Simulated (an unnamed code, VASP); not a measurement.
# ZnSe (Stilleite): VASP beside the unnamed code, part 2 of 2

Wanted: the spread between two codes on one cell, functional and k mesh. The cell is taken from a series of runs on this material, whose earlier steps may have relaxed, scaled, displaced or heated it; both programs get it as it stands.

VASP 6.6.1 and the unnamed code.

So far: Set-up; VASP: zone-centre phonons, PBE.

## Step 3: unnamed code: zone-centre phonons, PBE

Level of this step: the unnamed code beside VASP: Kohn-Sham DFT, plane waves, PBE (unnamed code).

The unnamed code runs on its PAW soft_1 files.

The same cell, functional and mesh now go to the unnamed code, which takes its cutoff from its data sets.

input.yaml

```yaml
crystal:
  lattice:
    - [0.0, 2.8876243361, 2.8089882038]
    - [2.8876243361, 0.0, 2.8089882038]
    - [2.8876243361, 2.8876243361, 0.0]
  atoms:
    - { symbol: Zn, position: [0.0, 0.0, 0.0] }
    - { symbol: Se, position: [0.75, 0.75, 0.75] }
kpoints:
  mp_grid: { grid: [12, 12, 12] }
hamiltonian:
  xc: pbe
  pseudopotentials: { kind: paw, paw: { folder: soft_1 } }
scf:
  occupations: { method: fixed }
output:
  eigenvalues: true
phonons:
  method: dfpt
  dielectric: true
  rigid_motions: translations
```

The run is started by

```
dft run input.yaml --threads 4 --pin off --max-ram 10240MiB --backend cpu --events-out ev --progress --plain --runs-dir out
```

Numbers of over 12 decimals in the logs are rounded to 6 here.

What it wrote:

```text
Engine: dft, aarch64-unknown-linux-gnu
Pseudopotentials: kind: paw
Pseudopotential: Zn, paw, valence charge 12, recommended cutoff 420 eV (normal), soft_1/Zn.paw
Pseudopotential: Se, paw, valence charge 16, recommended cutoff 420 eV (normal), soft_1/Se.paw
Functional definition: PBE
  parameter kappa = 0.804
  parameter beta = 0.066725
  exchange = pbe_x(kappa = kappa, mu = beta*pi^2/3)
  correlation = pbe_c(beta = beta)
Crystal: 2 atoms, lattice volume = 46.845 Å³
Basis set: ecut = 420 eV, 925 PW (Γ), exchange–correlation on 60×60×60 points (8 copies of the dense FFT grid, shifted against one another)
Bands: 18, of which v1, the nominal top of the filled ones, is band 14 counted from 1 (13 counted from 0)
Symmetry: 8 space group operations
k-points: 868 of 1728 (irreducible under 1 space group operation, time reversal used)
Non-local potential: Zn, projectors of the file, l = 0: 2, l = 1: 2, l = 2: 3, l = 3: 1
Non-local potential: Se, projectors of the file, l = 0: 2, l = 1: 2, l = 2: 3, l = 3: 1
PAW form: soft (Blöchl's): semilocal exchange-correlation on the pseudo side does not see the compensation charge
PAW one-centre angular grid: Zn, 590 points (default); XC on 64 Gauss nodes
PAW one-centre angular grid: Se, 590 points (default); XC on 64 Gauss nodes
Initial density: superposition of atomic densities (chi_scale 0.1, normalization cell, long waves kept (reshape's long-wave potential 0.00 eV rms))
Initial wavefunctions: pseudopotential atomic-orbital guess
Functional: x = pbe(κ = 0.804, μ = 0.219515), c = pbe(β = 0.066725)
SCF iter   1: F=—  HF=-8789.888724 eV  |F-HF|=—  |Δ(HF+E_count)|=         —  Δρ=6.12e-2  dr2=1.08e0  ethr=3.10e-3  ⟨swp⟩=4.3  Hψ=74800  notcnv=0  defer=1446
preconditioner: auto → none  [insulator: Δε(μ)=0.951 eV  Ē_g=12.653 eV  n_scr=14 (ndim 8)  ℏωp=23.0 eV  f_vac=0.068  ε∞_Penn≈4.3]
SCF iter   2: F=—  HF=-8789.639747 eV  |F-HF|=—  |Δ(HF+E_count)|=   2.49e-1  Δρ=2.52e-2  dr2=2.03e-1  ethr=3.10e-3  ⟨swp⟩=3.0  Hψ=34499  notcnv=0  defer=1683
SCF iter   3: F=—  HF=-8789.551101 eV  |F-HF|=—  |Δ(HF+E_count)|=   8.86e-2  Δρ=1.21e-2  dr2=3.64e-2  ethr=7.25e-4  ⟨swp⟩=2.0  Hψ=31323  notcnv=0  defer=1664
SCF iter   4: F=—  HF=-8789.545589 eV  |F-HF|=—  |Δ(HF+E_count)|=   5.51e-3  Δρ=2.78e-3  dr2=2.10e-3  ethr=1.30e-4  ⟨swp⟩=2.0  Hψ=31310  notcnv=0  defer=1674
SCF iter   5: F=—  HF=-8789.545834 eV  |F-HF|=—  |Δ(HF+E_count)|=   2.45e-4  Δρ=1.02e-3  dr2=3.17e-4  ethr=7.49e-6  ⟨swp⟩=2.0  Hψ=25180  notcnv=0  defer=1730
SCF iter   6: F=—  HF=-8789.545925 eV  |F-HF|=—  |Δ(HF+E_count)|=   9.04e-5  Δρ=6.60e-5  dr2=1.68e-6  ethr=1.13e-6  ⟨swp⟩=2.8  Hψ=28562  notcnv=0  defer=1736
SCF iter   7: F=—  HF=-8789.545924 eV  |F-HF|=—  |Δ(HF+E_count)|=   2.49e-7  Δρ=2.87e-5  dr2=3.28e-7  ethr=5.99e-9  ⟨swp⟩=2.0  Hψ=27776  notcnv=0  defer=12
SCF iter   8: F=—  HF=-8789.545924 eV  |F-HF|=—  |Δ(HF+E_count)|=   6.19e-8  Δρ=9.41e-6  dr2=2.20e-8  ethr=1.17e-9  ⟨swp⟩=2.0  Hψ=22568  notcnv=0  defer=20
SCF iter   9: F=—  HF=-8789.545924 eV  |F-HF|=—  |Δ(HF+E_count)|=   1.85e-9  Δρ=8.92e-7  dr2=2.23e-10  ethr=7.86e-11  ⟨swp⟩=2.0  Hψ=21800  notcnv=0  defer=19
SCF iter  10: F=-8789.545924 eV  HF=-8789.545924 eV  |F-HF|=3.64e-12  |Δ(HF+E_count)|=  7.82e-11  Δρ=5.94e-8  dr2=1.24e-12  ethr=1.00e-12  ⟨swp⟩=8.4  Hψ=96118  notcnv=0
SCF 1 converged in 10 iterations: F = -8789.545924 eV  dr2 = 1.24e-12
  greatest PAW one-centre occupation: 1.000 electrons in one spin orbital (limit 2), on the Se atom at site 1 (counted from 0), in its partial waves of l = 2
NSCF: frozen V_eff on 3 k-points
DFPT response loops at Γ: preconditioner auto → none (the input reference at scf.mixing.eps_inf says where Resta's filter doesn't serve); β = 0.50; Broyden in place of MSR1
── the response to a field inside a basis, on 14×14×14 k-points: an SCF that follows is theirs, and a resumed run solves both again ──
Bands: 15, of which v1, the nominal top of the filled ones, is band 14 counted from 1 (13 counted from 0)
k-points: 735
Initial density: handed on by an earlier stage of this run
Initial wavefunctions: pseudopotential atomic-orbital guess (no wavefunctions were taken with the density)
Eigensolver: Dense (735 Hₖ)
SCF iter   1: F=—  HF=-8789.545366 eV  |F-HF|=—  |Δ(HF+E_count)|=         —  Δρ=2.61e-4  dr2=1.13e-5  ethr=1.00e-1
preconditioner: auto → none  [insulator: Δε(μ)=1.200 eV  Ē_g=9.352 eV  n_scr=14 (ndim 8)  ℏωp=23.0 eV  f_vac=0.128  ε∞_Penn≈7.1]
SCF iter   2: F=—  HF=-8789.545364 eV  |F-HF|=—  |Δ(HF+E_count)|=   2.41e-6  Δρ=2.94e-4  dr2=1.73e-5  ethr=4.05e-8
SCF iter   3: F=—  HF=-8789.545373 eV  |F-HF|=—  |Δ(HF+E_count)|=   9.14e-6  Δρ=2.63e-4  dr2=1.90e-5  ethr=4.05e-8
SCF iter   4: F=-8789.545364 eV  HF=-8789.545364 eV  |F-HF|=2.15e-8  |Δ(HF+E_count)|=   9.46e-6  Δρ=1.43e-5  dr2=4.88e-8  ethr=4.05e-8
SCF 1 converged in 4 iterations: F = -8789.545364 eV  dr2 = 4.88e-8
DFPT response loops at Γ: mixed as the last ones told, above
WARN: field response: ε∞ stands inside a basis, on 14×14×14 points; the force constants stand on the 12×12×12 k-mesh, whose period is 12.04 times the interband length at k = (0.0000, 0.0000, 0.0000), direct gap 1.106 eV, under 14: take them and everything formed from them as unconverged, and compare with a denser kpoints.mp_grid
SCF converged after 10 iterations
Free energy (F): -8789.545924 eV
Harris-Foulkes:  -8789.545924 eV  (|F-HF|=3.64e-12)
Internal energy: -8789.545924 eV  (E = F + TS)
E sigma→0 (E₀):  -8789.545924 eV
Fermi energy:    6.220167 eV
--- Per-component energies (eV) ---
  E_band       = -396.684973
  E_kinetic    = 257.510674
  E_local      = -4882.608420  (includes V_loc(G=0)·N_el)
  E_nonlocal   = 466.223232
  E_hartree    = 2256.001651
  E_xc         = -163.179878
  E_vxc        = -140.919434  (∫ρ·V_xc dr)
  E_paw        = -4028.276671  (= ΣΔE_a)
  E_vpaw       = -608.893722  (= ΣTr[D̂ρ^β])
  E_aug_tail   = -0.000614  (compensation charges beyond the density's cutoff)
  E_ewald      = -2695.215899
  E_smearing   = -0.000000  (= −TS)
  E_closure    = -0.000000  (closes the sum)
  Σ components = -8789.545924   (vs F -8789.545924, Δ=0.00e0)
--- Band table (eV; the first three rows and the last of 868) ---
  k-point 0: bands = [... 10 lower, 0.0638, 6.1264, 6.1264, 6.2202, 7.3260, 11.9715, 11.9842, 11.9842]
  k-point 1: bands = [... 10 lower, 0.0629, 5.4150, 6.0556, 6.1271, 7.9423, 11.8942, 12.0979, 12.1032]
  k-point 2: bands = [... 10 lower, 0.0613, 4.2882, 5.8742, 5.9631, 8.6038, 11.9817, 12.3525, 12.3980]
  k-point 867: bands = [... 10 lower, 0.2102, 1.1166, 5.2563, 5.4073, 8.6419, 12.4495, 12.6698, 14.6458]
--- Phonons (Γ-DFPT): 4 representative perturbations + reference, on 868 of 1728 k-points (Σ response iterations 12) ---
  k mesh reduced under 1 symmetry operation, with k and −k counted as one. Each operation leaves every solved perturbation unchanged. A smaller set is not considered because the run solves the response to a homogeneous field
  ASR residual: 4.261e-5 → 0.000e0 eV/Å²; symmetrization residual: 4.459e-6 eV/Å²
  ASR residual per site (eV/Å²): 7.86e-6 4.26e-5
  Γ frequencies (cm⁻¹): 0.00 0.00 0.00 195.32 196.75 196.75
  ε∞ (high-frequency dielectric tensor):
        7.385190    -0.000000     0.000000
       -0.000000     7.385190     0.000000
        0.000000     0.000000     7.289797
  ε⁰ (static dielectric tensor: ions relaxed, cell fixed):
       10.806405    -0.000000     0.000000
       -0.000000    10.806405     0.000000
        0.000000     0.000000    10.473614
  ε⁰ − ε∞ (ionic part):
        3.421215    -0.000000    -0.000000
       -0.000000     3.421215     0.000000
       -0.000000     0.000000     3.183817
  softest optical mode at Γ: 195.32 cm⁻¹; the repairs (sum rule, projections) moved no ω² at Γ by more than (0.51 cm⁻¹)²
  Born effective charges Z* (e; rows j = field, columns β = displacement):
    site 0:
         2.12356    0.00000   -0.00000
         0.00000    2.12356    0.00000
         0.00000    0.00000    2.03372
    site 1:
        -2.12356    0.00000    0.00000
         0.00000   -2.12356   -0.00000
         0.00000    0.00000   -2.03372
  Z* charge neutrality: 6.097e-4 e pre-enforcement
  solved inside a basis spanned on kpoints, on 14×14×14 k-points transformed towards the longest dipole: ε∞ is read to err by 2.0e-2, Z* by 1.7e-2 e (field_mesh: kpoints solves on kpoints); Z* is corrected for what the basis lacks
  optical modes at Γ without the LO–TO term, one row a degenerate level:
      ω (cm⁻¹)  modes    IR ((D/Å)²/amu)
        195.32      1             2.6678
        196.75      2             5.8174
  optical modes at Γ + LO–TO along q̂ = [1.0000, 0.0000, 0.0000]:
      ω (cm⁻¹)  modes    IR ((D/Å)²/amu)
        195.32      1             2.6678
        196.75      1             2.9087
        238.00      1             2.9087
  optical modes at Γ + LO–TO along q̂ = [0.0000, 1.0000, 0.0000]:
      ω (cm⁻¹)  modes    IR ((D/Å)²/amu)
        195.32      1             2.6678
        196.75      1             2.9087
        238.00      1             2.9087
  optical modes at Γ + LO–TO along q̂ = [0.0000, 0.0000, 1.0000]:
      ω (cm⁻¹)  modes    IR ((D/Å)²/amu)
        196.75      2             5.8174
        234.12      1             2.6678
```

Elapsed: 3 min, on 4 threads of Arm Neoverse V2, shared host; peak memory 3.4 GiB.

## Step 4: Differences

Known differences besides the potentials themselves: fixed occupations in the unnamed code, narrow Gaussian smearing in VASP; VASP's response is taken on the typed mesh, the unnamed code refines its own for the field response alone; the data sets hold 28 valence electrons in the unnamed code (on its PAW soft_1 files) and 18 in VASP; the cutoff is 420 eV in the unnamed code and 500 eV in VASP. Total energies have different zeros and are not compared.

Compared:

```csv
quantity,unnamed code,VASP,difference
ε∞ xx,7.39,7.46,-1.01 %
ε∞ yy,7.39,7.46,-1.01 %
ε∞ zz,7.29,7.40,-1.45 %
Born charge of Zn1 (mean of the diagonal) (e),2.09,2.10,-0.01
Born charge of Se2 (mean of the diagonal) (e),-2.09,-2.10,+0.01
optical mode 1 (cm⁻¹),195.3,197.6,-1.17 %
optical mode 2 to 3 (cm⁻¹),196.8,198.5,-0.90 %
```

Modes are paired by rising frequency, not by their patterns, so a pair may set unlike modes beside each other; they are those without the splitting of longitudinal modes.

## Step 5: What came out

```json
{
 "r.m.s. difference of the optical zone-centre modes, each program's sorted by frequency (zone-centre phonons, PBE)": "2.0 cm⁻¹",
 "difference in ε∞ zz (zone-centre phonons, PBE)": "-1.4 %"
}
```

What this shows: The r.m.s. difference of the optical zone-centre modes, each program's sorted by frequency is 2.0 cm⁻¹ (zone-centre phonons, PBE). The data sets hold unlike numbers of valence electrons (28 in the unnamed code and 18 in VASP), so part of the differences may come from the potentials. Among the rows given in per cent, the largest difference of the zone-centre phonons, PBE pair is in ε∞ zz, -1.4 %. Such differences can come from data sets, numerical settings and the points named under the comparisons, not from the functional's error against experiment.

[Lines on the potential files, build, host, timing and source positions are cut from VASP's logs without a mark.]

[Logs are printed without paths, hosts, clocks, repeated set-up lines and the standing remarks that a program may print on its own settings, such as how far it seeks lower states.]

[Hosts, paths, dates, database ids (printed as entryN), source tags and the programs' standing remarks are cut or masked in the printed files.]

[VASP runs that did not converge can be left out without a line of their own.]
